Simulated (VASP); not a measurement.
# FeI2 (P-3m1) in VASP: a series of runs, part 2 of 3

VASP 6.6.1. Earlier steps stand in the parts before.

### 4 Single point, PBEsol, collinear spin, ferromagnetic start (25.44 Å³/atom)

This run uses another cell than the first one, of 25.44 Å³/atom.

The input, INCAR:

```
  PREC = Accurate
  ENCUT = 520
  EDIFF = 1E-6
  ISMEAR = -1
  SIGMA = 0.05
  LREAL = F
  LASPH = T
  NELM = 150
  ALGO = Normal
  ISIF = 2
  LWAVE = F
  LCHARG = F
  ISPIN = 2
  MAGMOM = 3 0 0
  LORBIT = 11
  LMAXMIX = 4
  GGA = PS
  NBANDS = 22
```

The input, KPOINTS:

```
Automatic mesh
0
Gamma
  8 8 5
```

The input, POSCAR:

```
FeI2
1.0
    3.7504037776      0.0000000000      0.0000000000
   -1.8752018888      3.2479449458      0.0000000000
    0.0000000000      0.0000000000      6.2661449254
Fe I
1 2
Direct
    0.0000000000      0.0000000000      0.0000000000
    0.3333333333      0.6666666667      0.2500000000
    0.6666666667      0.3333333333      0.7500000000
```

Potentials or basis: VASP PAW PBE potentials, release 64 (Fe, I).

Run with:

```console
cat potpaw_PBE.64/Fe/POTCAR potpaw_PBE.64/I/POTCAR > POTCAR
mpirun -np 1 vasp_std > vasp.out
```

OUTCAR:

```text
PREC = Accurate
   ENCUT = 520
   EDIFF = 1E-6
   ISMEAR = -1
   LREAL = F
   LASPH = T
   NELM = 150
   ISIF = 2
   ISPIN = 2
   LORBIT = 11
   GGA = PS

 ion  position               nearest neighbor table
   1  0.000  0.000  0.000-   2 2.67   3 2.67   2 2.67   3 2.67   3 2.67   2 2.67
   2  0.333  0.667  0.250-   1 2.67   1 2.67   1 2.67
   3  0.667  0.333  0.750-   1 2.67   1 2.67   1 2.67

  LATTYP: Found a hexagonal cell.
 ALAT       =     3.7504037776
 C/A-ratio  =     1.6707920792

  Lattice vectors:

 A1 = (   3.7504037776,   0.0000000000,   0.0000000000)
 A2 = (  -1.8752018888,   3.2479449458,   0.0000000000)
 A3 = (   0.0000000000,   0.0000000000,   6.2661449254)

Analysis of symmetry for initial positions (statically):
=====================================================================
 Subroutine PRICEL returns:
 Original cell was already a primitive cell.

 Routine SETGRP: Setting up the symmetry group for a
 hexagonal supercell.

 Subroutine GETGRP returns: Found 12 space group operations
 (whereof 12 operations were pure point group operations)
 out of a pool of 24 trial point group operations.

The static configuration has the point symmetry D_3d.

Analysis of symmetry for dynamics (positions and initial velocities):
=====================================================================
 Subroutine PRICEL returns:
 Original cell was already a primitive cell.

 Routine SETGRP: Setting up the symmetry group for a
 hexagonal supercell.

 Subroutine GETGRP returns: Found 12 space group operations
 (whereof 12 operations were pure point group operations)
 out of a pool of 24 trial point group operations.

The dynamic configuration has the point symmetry D_3d.

Analysis of structural, dynamic, and magnetic symmetry:
=====================================================================
 Subroutine PRICEL returns:
 Original cell was already a primitive cell.

 Routine SETGRP: Setting up the symmetry group for a
 hexagonal supercell.

 Subroutine GETGRP returns: Found 12 space group operations
 (whereof 12 operations were pure point group operations)
 out of a pool of 24 trial point group operations.

The overall configuration has the point symmetry D_3d.

 Subroutine INISYM returns: Found 12 space group operations
 (whereof 12 operations are pure point group operations),
 and found     1 'primitive' translations

----------------------------------------------------------------------------------------

                                     Primitive cell

  volume of cell :      76.3286

  direct lattice vectors                    reciprocal lattice vectors
     3.750403778  0.000000000  0.000000000     0.266637957  0.153943496  0.000000000
    -1.875201889  3.247944946  0.000000000     0.000000000  0.307886992  0.000000000
     0.000000000  0.000000000  6.266144925     0.000000000  0.000000000  0.159587755

  length of vectors
     3.750403778  3.750403778  6.266144925     0.307886992  0.307886992  0.159587755

  position of ions in fractional coordinates (direct lattice)
     0.000000000  0.000000000  0.000000000
     0.333333333  0.666666667  0.250000000
     0.666666667  0.333333333  0.750000000

  ion indices of the primitive-cell ions
   primitive index   ion index
[... 57 lines left out ...]
   k-points           NKPTS =     40   k-points in BZ     NKDIM =     40   number of bands    NBANDS=     22
   number of dos      NEDOS =    301   number of ions     NIONS =      3
   total plane-waves  NPLWV =  37632
   dimension x,y,z NGX =    28 NGY =   28 NGZ =   48
   dimension x,y,z NGXF=    56 NGYF=   56 NGZF=   96
   ions per type =               1   2
   NGX,Y,Z   is equivalent  to a cutoff of  12.41, 12.41, 12.73 a.u.
   NGXF,Y,Z  is equivalent  to a cutoff of  24.82, 24.82, 25.47 a.u.
 SYSTEM =  unknown system
   PREC   = accura    normal or accurate (medium, high low for compatibility)
   ISTART =      0    job   : 0-new  1-cont  2-samecut
   ICHARG =      2    charge: 1-file 2-atom 10-const
   ISPIN  =      2    spin polarized calculation?
   LNONCOLLINEAR =      F non collinear calculations
   LSORBIT =      F    spin-orbit coupling
   LASPH  =      T    aspherical Exc in radial PAW
   ENCUT  =  520.0 eV  38.22 Ry    6.18 a.u.   6.97  6.97 11.65*2*pi/ulx,y,z
   NELM   =    150;   NELMIN=  2; NELMDL= -5     # of ELM steps
   EDIFF  = 0.1E-05   stopping-criterion for ELM
   LREAL  =      F    real-space projection
[... 7 lines left out ...]
   TEBEG  =    0.0;   TEEND  =   0.0 temperature during run
   PSTRESS=    0.0 pullay stress
   NELECT =      22.0000    total number of electrons
   NUPDOWN=      -1.0000    fix difference up-down
   EMIN   =  10.00;   EMAX   =-10.00  energy-range for DOS
   EFERMI =   0.00;   METHOD = LEGACY
   ISMEAR =    -1;   SIGMA  =   0.05  broadening in eV -4-tet -1-fermi 0-gaus
   EFERMI_NEDOS =   21; number of points for ismear=-14 and -15
   IALGO  =     38    algorithm
   IMIX   =      4    mixing-type and parameters
     AMIX     =   0.40;   BMIX     =  1.00
     AMIX_MAG =   1.60;   BMIX_MAG =  1.00
  volume/ion in A,a.u.               =      25.44       171.70
  Fermi-wavevector in a.u.,A,eV,Ry     =   1.081401  2.043551 15.911029  1.169428
  Thomas-Fermi vector in A             =   2.217416
   LORBIT       =     11    0 simple, 1 ext, 2 COOP (PROOUT), +10 PAW based schemes
   GGA     = PS    functional components
   LHFCALC =     F    Hartree Fock is set to
   AEXX    =    0.0000 exact exchange contribution
   IVDW    =     0    specifies the selected vdW correction
   LEPSILON=     F    determine dielectric tensor
   LRPA    =     F    only Hartree local field effects (RPA)
 spin polarized calculation
  energy-cutoff  :      520.00
  volume of cell :       76.33
 maximum number of plane-waves:      2077
   NGX = 13   NGY = 13   NGZ = 23

 number of electron      22.0000006 magnetization       3.7893591

 Free energy of the ion-electron system (eV)
  ---------------------------------------------------
  ext. energy  EPLUGINS =         0.00000000
  ---------------------------------------------------
  free energy    TOTEN  =       -12.41372585 eV

  energy without entropy =      -12.38633066  energy(sigma->0) =      -12.40002826

 E-fermi :   6.3741     XC(G=0): -10.0520

 val. band max:        6.3716861926   @ k =   0.2500   0.0000   0.0000
 cond. band min:       6.3780906962   @ k =   0.0000   0.0000   0.2000
 fundamental gap:      0.0064045035
 Fermi energy:         6.3740830235

 spin component 1

 k-point     1 :       0.0000    0.0000    0.0000
  band No.  band energies     occupation
      1      -8.4754      1.00000
      2      -7.1067      1.00000
      3      -0.2652      1.00000
      4       2.0700      1.00000
      5       2.0700      1.00000
      6       3.3909      1.00000
[... 589 lines left out ...]
     21      16.1985      0.00000
     22      16.9165      0.00000

 [... further k-points ...]

 spin component 2

 k-point     1 :       0.0000    0.0000    0.0000
  band No.  band energies     occupation
      1      -8.2769      1.00000
      2      -6.9291      1.00000
      3       0.0899      1.00000
      4       3.6733      1.00000
      5       3.6733      1.00000
      6       5.4897      1.00000
[... 589 lines left out ...]
     21      16.5847      0.00000
     22      17.1559      0.00000

 [... further k-points ...]
[... 5 lines left out ...]
  --------------------------------------------------------------------------------------
  -------------------------------------------------------------------------------------
  Total        2.7148654      2.7148654      2.9552617      0.0000000     -0.0000000      0.0000000
  in kB       56.9864720     56.9864720     62.0325168      0.0000000     -0.0000000      0.0000000
  external PRESSURE =      58.6684869 kB  Pullay stress =       0.0000000 kB

 VOLUME and BASIS-vectors are now :
 -----------------------------------------------------------------------------
  energy-cutoff  :      520.00
  volume of cell :       76.33
      direct lattice vectors                 reciprocal lattice vectors
     3.750403778  0.000000000  0.000000000     0.266637957  0.153943496  0.000000000
    -1.875201889  3.247944946  0.000000000     0.000000000  0.307886992  0.000000000
     0.000000000  0.000000000  6.266144925     0.000000000  0.000000000  0.159587755

 POSITION                                       TOTAL-FORCE (eV/Angst)
 -----------------------------------------------------------------------------------
      0.00000      0.00000      0.00000         0.000000      0.000000     -0.000000
     -0.00000      2.16530      1.56654        -0.000000      0.000000      0.437978
      1.87520      1.08265      4.69961        -0.000000     -0.000000     -0.437978
 -----------------------------------------------------------------------------------
    total drift:                               -0.000000     -0.000000     -0.000000

  FREE ENERGIE OF THE ION-ELECTRON SYSTEM (eV)
  ---------------------------------------------------
  free  energy   TOTEN  =       -12.4137258542 eV

  energy  without entropy=      -12.3863306564  energy(sigma->0) =      -12.40002826

 total charge

# of ion       s       p       d       tot
------------------------------------------
    1        0.337   0.377   6.183   6.897
    2        1.516   2.764   0.050   4.329
    3        1.516   2.764   0.050   4.329
--------------------------------------------------
tot          3.368   5.904   6.283  15.556

 magnetization (x)

# of ion       s       p       d       tot
------------------------------------------
    1        0.025   0.026   3.134   3.185
    2        0.013   0.155   0.003   0.171
    3        0.013   0.155   0.003   0.171
--------------------------------------------------
tot          0.052   0.336   3.141   3.528
```

OSZICAR:

```text
N       E                     dE             d eps       ncg     rms          rms(c)
DAV:   1     0.133779840483E+03    0.13378E+03   -0.87400E+03  3520   0.888E+02
DAV:   2    -0.134792161057E+01   -0.13513E+03   -0.12521E+03  3694   0.197E+02
DAV:   3    -0.128257401199E+02   -0.11478E+02   -0.11193E+02  4500   0.657E+01
DAV:   4    -0.131691589592E+02   -0.34342E+00   -0.34284E+00  4626   0.112E+01
DAV:   5    -0.131757861185E+02   -0.66272E-02   -0.66265E-02  4846   0.155E+00    0.149E+01
DAV:   6    -0.145303473124E+02   -0.13546E+01   -0.12925E+01  4432   0.547E+01    0.249E+01
DAV:   7    -0.125048078471E+02    0.20255E+01   -0.77869E+00  4490   0.524E+01    0.831E+00
DAV:   8    -0.124835876486E+02    0.21220E-01   -0.51736E-01  4786   0.783E+00    0.372E+00
DAV:   9    -0.124088015422E+02    0.74786E-01   -0.17880E-01  5156   0.745E+00    0.116E+00
DAV:  10    -0.124220668764E+02   -0.13265E-01   -0.67260E-02  5418   0.221E+00    0.127E+00
DAV:  11    -0.124146117011E+02    0.74552E-02   -0.77978E-03  4948   0.163E+00    0.493E-01
DAV:  12    -0.124134823788E+02    0.11293E-02   -0.40084E-03  5554   0.718E-01    0.184E-01
DAV:  13    -0.124138438730E+02   -0.36149E-03   -0.30479E-03  5284   0.217E-01    0.118E-01
DAV:  14    -0.124137258680E+02    0.11800E-03   -0.32719E-04  5136   0.208E-01    0.625E-02
DAV:  15    -0.124137119865E+02    0.13882E-04   -0.97987E-05  5460   0.774E-02    0.302E-02
DAV:  16    -0.124137243028E+02   -0.12316E-04   -0.32046E-05  4902   0.384E-02    0.215E-02
DAV:  17    -0.124137264947E+02   -0.21919E-05   -0.14612E-05  4594   0.398E-02    0.140E-02
DAV:  18    -0.124137258542E+02    0.64049E-06   -0.94290E-07  2288   0.102E-02
   1 F= -.12413726E+02 E0= -.12400028E+02  d E =-.273952E-01  mag=     3.7903
```

Run time: 67 s. Hardware: 1 thread of Intel Xeon 6975P-C (Granite Rapids), shared host; peak memory 0.28 GiB.

Results:

```
Free energy                                           : -12.4137 eV
Pressure                                              : 5.9 GPa
Largest force                                         : 0.438 eV/Å
Net moment                                            : 3.79 μB per cell
Site moments                                          : Fe +3.19; I +0.17 μB
Valence electrons inside the program's atomic spheres : Fe 6.90; I 4.33
```

Forces on the atoms (eV/Å):
```
Fe   0.000  0.000  0.000
I    0.000  0.000  0.438
I    0.000  0.000 -0.438
```

Caveat: the cell stands under pressure; the PAW data sets were made with another functional, which shifts forces and pressure a little; spin-orbit coupling is left out, which moves the levels of the heavy elements; this functional lacks dispersion, which binds layers or chains, so the pressure and a relaxed spacing across them are unreliable; semilocal functionals often make such compounds metallic where correlation or magnetic order opens a gap, which also shifts bond lengths.

[end of part 2 of 3]
